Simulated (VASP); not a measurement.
# How precision settings and SCF threshold change a VASP run on RbCu4S4, part 3 of 4

Aim: find what the precision settings and SCF threshold change for RbCu4S4, and what they cost. The atoms are off their equilibrium sites, so that forces can be compared too. The series runs use LDA, on a cell relaxed with PBE. The cell is invented: it takes the structure of a Materials Project entry for NaCu4S4 (space group 164 there), with some of its atoms replaced by other elements, volume scaled by an estimate. It may not be a known or stable phase.

VASP 6.6.1, plane waves and PAW; the level of theory is named at each step.

Still holding for the runs below: This run has no spin polarisation, although Cu can carry a moment. Its electron count is odd, so without a moment it is a metal by construction. The k-mesh is coarse for a metal.

So far. Step 6 (Precision settings: PREC = Single): Against the first of the series the energy moves by -0.64 meV an atom and the pressure by -0.01 GPa, after 20 cycles in 2.2 min. Step 7 (Precision settings: PREC = Accurate): Against the first of the series the energy moves by -0.10 meV an atom and the pressure by -0.03 GPa, after 20 cycles in 2.5 min.

## 8. Precision settings: LREAL = Auto

Level of this step: LDA, no spin polarisation; plane waves and PAW (Rb_sv, Cu, S); invented cell (VASP).

The input, INCAR:

```
SYSTEM = RbCu4S4
PREC = Accurate
ENCUT = 400
EDIFF = 1E-06
NELM = 100
ISMEAR = -1
SIGMA = 0.05
LREAL = Auto
ALGO = Normal
GGA = CA
LORBIT = 11
LWAVE = .FALSE.
LCHARG = .FALSE.
KPAR = 4
ISIF = 2
```

The input, POSCAR:

```
RbCu4S4
1.0
    3.8605212164     -0.0000000143      0.0000000000
   -1.9302601318      3.3433094195      0.0000000000
    0.0000000000      0.0000000000     13.2494955237
Rb Cu S
1 4 4
Direct
   -0.0055740000     -0.0092460000      0.5007600000
    0.6617920000      0.3363700000      0.8656920000
    0.3330840000      0.6608580000      0.1331660000
    0.3294510000      0.6615460000      0.7142320000
    0.6698510000      0.3359970000      0.2923440000
   -0.0107700000     -0.0052160000      0.9214790000
   -0.0043350000     -0.0061140000      0.0803610000
    0.6581360000      0.3238390000      0.6841760000
    0.3299020000      0.6599350000      0.3135100000
```

The input, KPOINTS:

```
Automatic mesh
0
Gamma
7 7 2
0 0 0
```

PAW data sets: Rb_sv, Cu and S (PBE family, release 64).

Run with:

```console
mpirun -np 4 vasp_std
```

What it wrote:

```text
[... set-up lines as in an earlier step ...]
 entering main loop
       N       E                     dE             d eps       ncg     rms          rms(c)
DAV:   1     0.674180263046E+03    0.67418E+03   -0.27513E+04  4600   0.163E+03
DAV:   2     0.552606932595E+02   -0.61892E+03   -0.60096E+03  4620   0.402E+02
DAV:   3    -0.394414131929E+02   -0.94702E+02   -0.91648E+02  6584   0.181E+02
DAV:   4    -0.476130501177E+02   -0.81716E+01   -0.80781E+01  7856   0.571E+01
[...]
DAV:  18    -0.423311177310E+02    0.18179E-04   -0.53002E-05  8416   0.130E-01    0.329E-02
DAV:  19    -0.423311095001E+02    0.82309E-05   -0.29713E-05  6696   0.102E-01    0.138E-02
DAV:  20    -0.423311092241E+02    0.27596E-06   -0.89088E-06  5600   0.252E-02
   1 F= -.42331109E+02 E0= -.42315254E+02  d E =-.317098E-01
```

It took 4.9 min on 4 MPI ranks of Intel Xeon Platinum 8375C at 2.90GHz (Ice Lake), shared host; peak memory 1.2 GiB.

Parts of OUTCAR (step 8):

```text
  Total       -7.1369145     -7.2490767     -6.1350130      0.0292457      0.0803607     -0.0579608
  in kB      -66.8650567    -67.9158939    -57.4783395      0.2740000      0.7528916     -0.5430291
  external PRESSURE =     -64.0864300 kB  Pullay stress =       0.0000000 kB

 POSITION                                       TOTAL-FORCE (eV/Angst)
 -----------------------------------------------------------------------------------
      1.92659      3.31240      6.63482        -0.003488      0.009915     -0.002009
      1.90558      1.12459     11.46998        -0.017648     -0.076918     -0.202140
      0.01025      2.20945      1.76438        -0.042382     -0.008328      0.228467
     -0.00510      2.21175      9.46321        -0.041950     -0.079255     -0.153269
      1.93741      1.12334      3.87341        -0.051148     -0.175632     -0.001003
      1.89875      3.32587     12.20913         0.042988      0.071992     -0.372204
      1.92533      3.32287      1.06474         0.018256      0.002023      0.229107
      1.91565      1.08269      9.06499         0.050340      0.084241      0.716283
     -0.00025      2.20637      4.15385         0.045032      0.171961     -0.443231
 -----------------------------------------------------------------------------------
    total drift:                                0.000648     -0.001015     -0.006163

  FREE ENERGIE OF THE ION-ELECTRON SYSTEM (eV)
  ---------------------------------------------------
  free  energy   TOTEN  =       -42.3311092241 eV

  energy  without entropy=      -42.2993993834  energy(sigma->0) =      -42.31525430

[... 2 parts as in an earlier step ...]

[... 1 further part left out ...]
[key lines of the parts left out:]
E-fermi :   4.3284
```

Against PREC = Accurate, on which this run builds, the energy moves by -0.37 meV an atom while the pressure stays within 0.01 GPa, after 20 cycles in 4.9 min.

## 9. Precision settings: ADDGRID on

Edit INCAR of step 8 so:

```diff
@@ -7,3 +7,3 @@
 SIGMA = 0.05
-LREAL = Auto
+LREAL = .FALSE.
 ALGO = Normal
@@ -15 +15,2 @@
 ISIF = 2
+ADDGRID = .TRUE.
```

POSCAR is that of step 8.

KPOINTS is that of step 8.

Run with:

```console
mpirun -np 4 vasp_std
```

What it wrote:

```text
[... set-up lines as in an earlier step ...]
 entering main loop
       N       E                     dE             d eps       ncg     rms          rms(c)
DAV:   1     0.674181440912E+03    0.67418E+03   -0.27513E+04  4600   0.163E+03
DAV:   2     0.552649983373E+02   -0.61892E+03   -0.60095E+03  4620   0.402E+02
DAV:   3    -0.394378475639E+02   -0.94703E+02   -0.91649E+02  6584   0.181E+02
DAV:   4    -0.476097244802E+02   -0.81719E+01   -0.80783E+01  7856   0.571E+01
[...]
DAV:  18    -0.423277636999E+02    0.18088E-04   -0.53001E-05  8416   0.130E-01    0.329E-02
DAV:  19    -0.423277554422E+02    0.82577E-05   -0.29756E-05  6704   0.102E-01    0.138E-02
DAV:  20    -0.423277551665E+02    0.27567E-06   -0.89323E-06  5600   0.252E-02
   1 F= -.42327755E+02 E0= -.42311900E+02  d E =-.317096E-01
```

The job ended after 3.8 min (4 MPI ranks; peak memory 1.8 GiB).

Parts of OUTCAR (step 9):

```text
  Total       -7.1367897     -7.2509159     -6.1367683      0.0284870      0.0800471     -0.0587931
  in kB      -66.8638876    -67.9331253    -57.4947851      0.2668916      0.7499533     -0.5508271
  external PRESSURE =     -64.0972660 kB  Pullay stress =       0.0000000 kB

 POSITION                                       TOTAL-FORCE (eV/Angst)
 -----------------------------------------------------------------------------------
      1.92659      3.31240      6.63482        -0.003360      0.009989     -0.002668
      1.90558      1.12459     11.46998        -0.018726     -0.076144     -0.202059
      0.01025      2.20945      1.76438        -0.041692     -0.009028      0.229050
     -0.00510      2.21175      9.46321        -0.042682     -0.079123     -0.152631
      1.93741      1.12334      3.87341        -0.050439     -0.175534      0.000144
      1.89875      3.32587     12.20913         0.042827      0.071752     -0.372244
      1.92533      3.32287      1.06474         0.018468      0.002316      0.228608
      1.91565      1.08269      9.06499         0.050461      0.083956      0.715611
     -0.00025      2.20637      4.15385         0.045143      0.171816     -0.443812
 -----------------------------------------------------------------------------------
    total drift:                                0.000042     -0.000040     -0.000212

  FREE ENERGIE OF THE ION-ELECTRON SYSTEM (eV)
  ---------------------------------------------------
  free  energy   TOTEN  =       -42.3277551665 eV

  energy  without entropy=      -42.2960455375  energy(sigma->0) =      -42.31190035

[... 2 parts as in an earlier step ...]

[... 1 further part left out ...]
[key lines of the parts left out:]
E-fermi :   4.3285
```

Against PREC = Accurate, on which this run builds, the energy stays within 0.01 meV an atom and the pressure within 0.01 GPa, after 20 cycles in 3.8 min.

## 10. Precision settings: LASPH on

Edit INCAR of step 9 so:

```diff
@@ -15,2 +15,2 @@
 ISIF = 2
-ADDGRID = .TRUE.
+LASPH = .TRUE.
```

POSCAR is that of step 9.

KPOINTS is that of step 9.

Run with:

```console
mpirun -np 4 vasp_std
```

What it wrote:

```text
[... set-up lines as in an earlier step ...]
 entering main loop
       N       E                     dE             d eps       ncg     rms          rms(c)
DAV:   1     0.674181436962E+03    0.67418E+03   -0.27513E+04  4600   0.163E+03
DAV:   2     0.552649891149E+02   -0.61892E+03   -0.60095E+03  4620   0.402E+02
DAV:   3    -0.394378614340E+02   -0.94703E+02   -0.91649E+02  6584   0.181E+02
DAV:   4    -0.476097385302E+02   -0.81719E+01   -0.80783E+01  7856   0.571E+01
[...]
DAV:  18    -0.423277260354E+02    0.18063E-04   -0.53015E-05  8424   0.130E-01    0.329E-02
DAV:  19    -0.423277177935E+02    0.82419E-05   -0.29731E-05  6704   0.102E-01    0.138E-02
DAV:  20    -0.423277175150E+02    0.27852E-06   -0.89484E-06  5600   0.253E-02
   1 F= -.42327718E+02 E0= -.42311863E+02  d E =-.317096E-01
```

It took 3.9 min on 4 MPI ranks; peak memory 1.4 GiB; 15 min of CPU time.

From OUTCAR (step 10):

```text
  Total       -7.1376939     -7.2523688     -6.1377708      0.0286231      0.0799038     -0.0588356
  in kB      -66.8723589    -67.9467372    -57.5041773      0.2681672      0.7486109     -0.5512247
  external PRESSURE =     -64.1077578 kB  Pullay stress =       0.0000000 kB

 POSITION                                       TOTAL-FORCE (eV/Angst)
 -----------------------------------------------------------------------------------
      1.92659      3.31240      6.63482        -0.003327      0.010127     -0.002182
      1.90558      1.12459     11.46998        -0.018034     -0.076655     -0.202957
      0.01025      2.20945      1.76438        -0.042275     -0.008912      0.229099
     -0.00510      2.21175      9.46321        -0.041717     -0.078701     -0.153025
      1.93741      1.12334      3.87341        -0.051482     -0.176035     -0.000984
      1.89875      3.32587     12.20913         0.042849      0.071870     -0.372044
      1.92533      3.32287      1.06474         0.018454      0.002266      0.229218
      1.91565      1.08269      9.06499         0.050369      0.084137      0.716163
     -0.00025      2.20637      4.15385         0.045163      0.171904     -0.443287
 -----------------------------------------------------------------------------------
    total drift:                               -0.000264     -0.001235     -0.004527

  FREE ENERGIE OF THE ION-ELECTRON SYSTEM (eV)
  ---------------------------------------------------
  free  energy   TOTEN  =       -42.3277175150 eV

  energy  without entropy=      -42.2960078895  energy(sigma->0) =      -42.31186270

[... 2 parts as in an earlier step ...]

[... 1 further part left out ...]
[key lines of the parts left out:]
E-fermi :   4.3285
```

Against PREC = Accurate, on which this run builds, the energy moves by +0.01 meV an atom while the pressure stays within 0.01 GPa, after 20 cycles in 3.9 min.

## 11. The precision settings series as a table

This step: convergence of LDA results with the precision; plane waves and PAW; invented cell (VASP 6.6.1).

No new run; the numbers come from the runs before.

Differences are taken from the run with PREC = Normal. Results of the series, by row:

| setting | status | energy less the reference (meV/atom) | pressure (GPa) | largest force difference (meV/Å) | SCF cycles | wall time (s) |
| --- | --- | --- | --- | --- | --- | --- |
| PREC = Low | converged | 0.1304 | -6.376 | 69.1 | 20 | 67 |
| PREC = Medium | converged | -0.3661 | -6.395 | 11.67 | 20 | 68 |
| PREC = Normal | converged | 0 | -6.411 | 0 | 20 | 71 |
| PREC = Single | converged | -0.5105 | -6.39 | 24.78 | 20 | 135 |
| PREC = Accurate | converged | 0.02788 | -6.41 | 4.319 | 20 | 151 |
| LREAL = Auto | converged | -0.343 | -6.409 | 3.67 | 20 | 292.1 |
| ADDGRID = .TRUE. | converged | 0.02962 | -6.41 | 3.42 | 20 | 229.1 |
| LASPH = .TRUE. | converged | 0.03381 | -6.411 | 4.318 | 20 | 232.1 |

## 12. SCF threshold: EDIFF = 0.01

This step: LDA, no spin polarisation; plane waves and PAW (Rb_sv, Cu, S); invented cell (VASP 6.6.1).

EDIFF stops the electronic loop; forces need it tighter than energies do.

Edit INCAR of step 10 so:

```diff
@@ -3,3 +3,3 @@
 ENCUT = 400
-EDIFF = 1E-06
+EDIFF = 0.01
 NELM = 100
@@ -15,2 +15 @@
 ISIF = 2
-LASPH = .TRUE.
```

POSCAR is that of step 10.

KPOINTS is that of step 10.

Run with:

```console
mpirun -np 4 vasp_std
```

What it wrote:

```text
[... set-up lines as in an earlier step ...]
 entering main loop
       N       E                     dE             d eps       ncg     rms          rms(c)
[... 9 cycles as in an earlier step ...]
DAV:  10    -0.423138585833E+02    0.28685E+00   -0.13343E+00  7000   0.272E+01    0.147E+00
DAV:  11    -0.423308328794E+02   -0.16974E-01   -0.35442E-01  5968   0.101E+01    0.108E+00
DAV:  12    -0.423327750331E+02   -0.19422E-02   -0.13292E-01  4874   0.747E+00    0.809E-01
DAV:  13    -0.423290466498E+02    0.37284E-02   -0.53179E-02  3378   0.585E+00
   1 F= -.42329047E+02 E0= -.42313297E+02  d E =-.314996E-01
```

Run time: 2.2 min. Hardware: 4 MPI ranks; peak memory 1.4 GiB; 8.7 min of CPU time.

From OUTCAR (step 12):

```text
   NELECT =      77.0000    total number of electrons

 E-fermi :   4.3425

 k-point     1 :       0.0000    0.0000    0.0000
  band No.  band energies     occupation
    ...
     29       2.1539      2.00000
     30       2.1655      2.00000
     31       3.0934      2.00000
     32       3.5190      2.00000
     33       3.5222      2.00000
     34       4.5737      0.01941
     35       4.5821      0.01643
     36       4.7226      0.00100
     37       4.7602      0.00047
     38       5.0358      0.00000
    ...

  Total      -14.6259653    -14.7442145    -13.9504054      0.0284907      0.0859636     -0.0610486
  in kB     -137.0292451   -138.1371102   -130.6999900      0.2669266      0.8053842     -0.5719583
  external PRESSURE =    -135.2887817 kB  Pullay stress =       0.0000000 kB

 POSITION                                       TOTAL-FORCE (eV/Angst)
 -----------------------------------------------------------------------------------
      1.92659      3.31240      6.63482        -0.003545      0.009348      0.016610
      1.90558      1.12459     11.46998        -0.017725     -0.074850     -0.213922
      0.01025      2.20945      1.76438        -0.041547     -0.009118      0.220649
     -0.00510      2.21175      9.46321        -0.041357     -0.078487     -0.152646
      1.93741      1.12334      3.87341        -0.050953     -0.173960      0.010557
      1.89875      3.32587     12.20913         0.041939      0.071057     -0.372394
      1.92533      3.32287      1.06474         0.018484      0.002483      0.200103
      1.91565      1.08269      9.06499         0.050718      0.082556      0.694362
     -0.00025      2.20637      4.15385         0.043987      0.170972     -0.403318
 -----------------------------------------------------------------------------------
    total drift:                                0.002234      0.002988      0.052567

  FREE ENERGIE OF THE ION-ELECTRON SYSTEM (eV)
  ---------------------------------------------------
  free  energy   TOTEN  =       -42.3290466498 eV

  energy  without entropy=      -42.2975470790  energy(sigma->0) =      -42.31329686

[... 7 parts as in an earlier step ...]

[... 10 further parts left out ...]
```

This step gave:

```
SCF cycles   : 13
Fermi energy : 4.343 eV
pressure     : -13.53 GPa
```

The series starts at -4.7015 eV an atom and -13.53 GPa, after 13 cycles in 2.2 min.

## 13. SCF threshold: EDIFF = 0.001

Edit INCAR of step 12 so:

```diff
@@ -3,3 +3,3 @@
 ENCUT = 400
-EDIFF = 0.01
+EDIFF = 0.001
 NELM = 100
```

POSCAR is that of step 12.

KPOINTS is that of step 12.

Run with:

```console
mpirun -np 4 vasp_std
```

What it wrote:

```text
[... set-up lines as in an earlier step ...]
 entering main loop
       N       E                     dE             d eps       ncg     rms          rms(c)
[... 11 cycles as in an earlier step ...]
DAV:  12    -0.423333003861E+02   -0.18862E-02   -0.12935E-01  6248   0.732E+00    0.799E-01
DAV:  13    -0.423298667545E+02    0.34336E-02   -0.55175E-02  5544   0.586E+00    0.558E-01
DAV:  14    -0.423274952563E+02    0.23715E-02   -0.24375E-02  5712   0.371E+00    0.150E-01
DAV:  15    -0.423277386616E+02   -0.24341E-03   -0.57664E-03  4482   0.902E-01
   1 F= -.42327739E+02 E0= -.42311867E+02  d E =-.317436E-01
```

Wall time 2.9 min (4 MPI ranks); peak memory 1.4 GiB.

From OUTCAR (step 13):

```text
  Total       -5.8171802     -5.9311632     -4.8455358      0.0285329      0.0789218     -0.0594406
  in kB      -54.5005950    -55.5684906    -45.3973534      0.2673224      0.7394104     -0.5568931
  external PRESSURE =     -51.8221463 kB  Pullay stress =       0.0000000 kB

 POSITION                                       TOTAL-FORCE (eV/Angst)
 -----------------------------------------------------------------------------------
      1.92659      3.31240      6.63482        -0.003349      0.010018     -0.003849
      1.90558      1.12459     11.46998        -0.018079     -0.076660     -0.202133
      0.01025      2.20945      1.76438        -0.042321     -0.008769      0.227057
     -0.00510      2.21175      9.46321        -0.041852     -0.078763     -0.152674
      1.93741      1.12334      3.87341        -0.051606     -0.176410     -0.001942
      1.89875      3.32587     12.20913         0.043118      0.072256     -0.350423
      1.92533      3.32287      1.06474         0.018404      0.002396      0.210876
      1.91565      1.08269      9.06499         0.050749      0.083683      0.704611
     -0.00025      2.20637      4.15385         0.044936      0.172250     -0.431523
 -----------------------------------------------------------------------------------
    total drift:                                0.000129     -0.001473      0.000362

  FREE ENERGIE OF THE ION-ELECTRON SYSTEM (eV)
  ---------------------------------------------------
  free  energy   TOTEN  =       -42.3277386616 eV

  energy  without entropy=      -42.2959950535  energy(sigma->0) =      -42.31186686

[... 2 parts as in an earlier step ...]

[... 1 further part left out ...]
[key lines of the parts left out:]
E-fermi :   4.3274
```

Against the run before the energy moves by +0.16 meV an atom and the pressure by +8.35 GPa, after 15 cycles in 2.9 min.

## 14. SCF threshold: EDIFF = 1E-04

Edit INCAR of step 13 so:

```diff
@@ -3,3 +3,3 @@
 ENCUT = 400
-EDIFF = 0.001
+EDIFF = 1E-04
 NELM = 100
```

POSCAR is that of step 13.

KPOINTS is that of step 13.

Run with:

```console
mpirun -np 4 vasp_std
```

What it wrote:

```text
[... set-up lines as in an earlier step ...]
 entering main loop
       N       E                     dE             d eps       ncg     rms          rms(c)
[... 13 cycles as in an earlier step ...]
DAV:  14    -0.423275468425E+02    0.23351E-02   -0.24502E-02  6992   0.369E+00    0.152E-01
DAV:  15    -0.423278264166E+02   -0.27957E-03   -0.59856E-03  6736   0.865E-01    0.102E-01
DAV:  16    -0.423278418671E+02   -0.15451E-04   -0.68922E-04  4888   0.266E-01
   1 F= -.42327842E+02 E0= -.42311973E+02  d E =-.317376E-01
```

Elapsed: 3.1 min, on 4 MPI ranks; peak memory 1.4 GiB; 12 min of CPU time.

OUTCAR, selected parts (step 14):

```text
  Total       -5.9657594     -6.0787873     -4.9203260      0.0290443      0.0792447     -0.0585441
  in kB      -55.8926191    -56.9515659    -46.0980547      0.2721132      0.7424356     -0.5484935
  external PRESSURE =     -52.9807466 kB  Pullay stress =       0.0000000 kB

 POSITION                                       TOTAL-FORCE (eV/Angst)
 -----------------------------------------------------------------------------------
      1.92659      3.31240      6.63482        -0.003323      0.010167     -0.005066
      1.90558      1.12459     11.46998        -0.018079     -0.076897     -0.202623
      0.01025      2.20945      1.76438        -0.042420     -0.008880      0.228828
     -0.00510      2.21175      9.46321        -0.041772     -0.078733     -0.152610
      1.93741      1.12334      3.87341        -0.051567     -0.176291     -0.001606
      1.89875      3.32587     12.20913         0.043035      0.072151     -0.363905
      1.92533      3.32287      1.06474         0.018481      0.002333      0.223499
      1.91565      1.08269      9.06499         0.050404      0.084225      0.713208
     -0.00025      2.20637      4.15385         0.045241      0.171925     -0.439725
 -----------------------------------------------------------------------------------
    total drift:                               -0.000471     -0.001853     -0.009200

  FREE ENERGIE OF THE ION-ELECTRON SYSTEM (eV)
  ---------------------------------------------------
  free  energy   TOTEN  =       -42.3278418671 eV

  energy  without entropy=      -42.2961042935  energy(sigma->0) =      -42.31197308

[... 2 parts as in an earlier step ...]

[... 1 further part left out ...]
[key lines of the parts left out:]
E-fermi :   4.3278
```

Against the run before the energy moves by -0.01 meV an atom and the pressure by -0.12 GPa, after 16 cycles in 3.1 min.

(Continued in part 4 of 4.)

[Lines on the potential files, build, host, timing and source positions are cut from VASP's logs without a mark.]

[Logs are printed without paths, hosts, clocks, repeated set-up lines and the standing remarks that a program may print on its own settings, such as how far it seeks lower states.]

[Hosts, paths, dates, database ids (printed as entryN), source tags and the programs' standing remarks are cut or masked in the printed files.]

[A measured line is paired with the nearest computed mode of its activity, which favours agreement.]

[In band tables of VASP the shares of atoms and orbitals are scaled to a sum of 1 inside the atoms' spheres.]
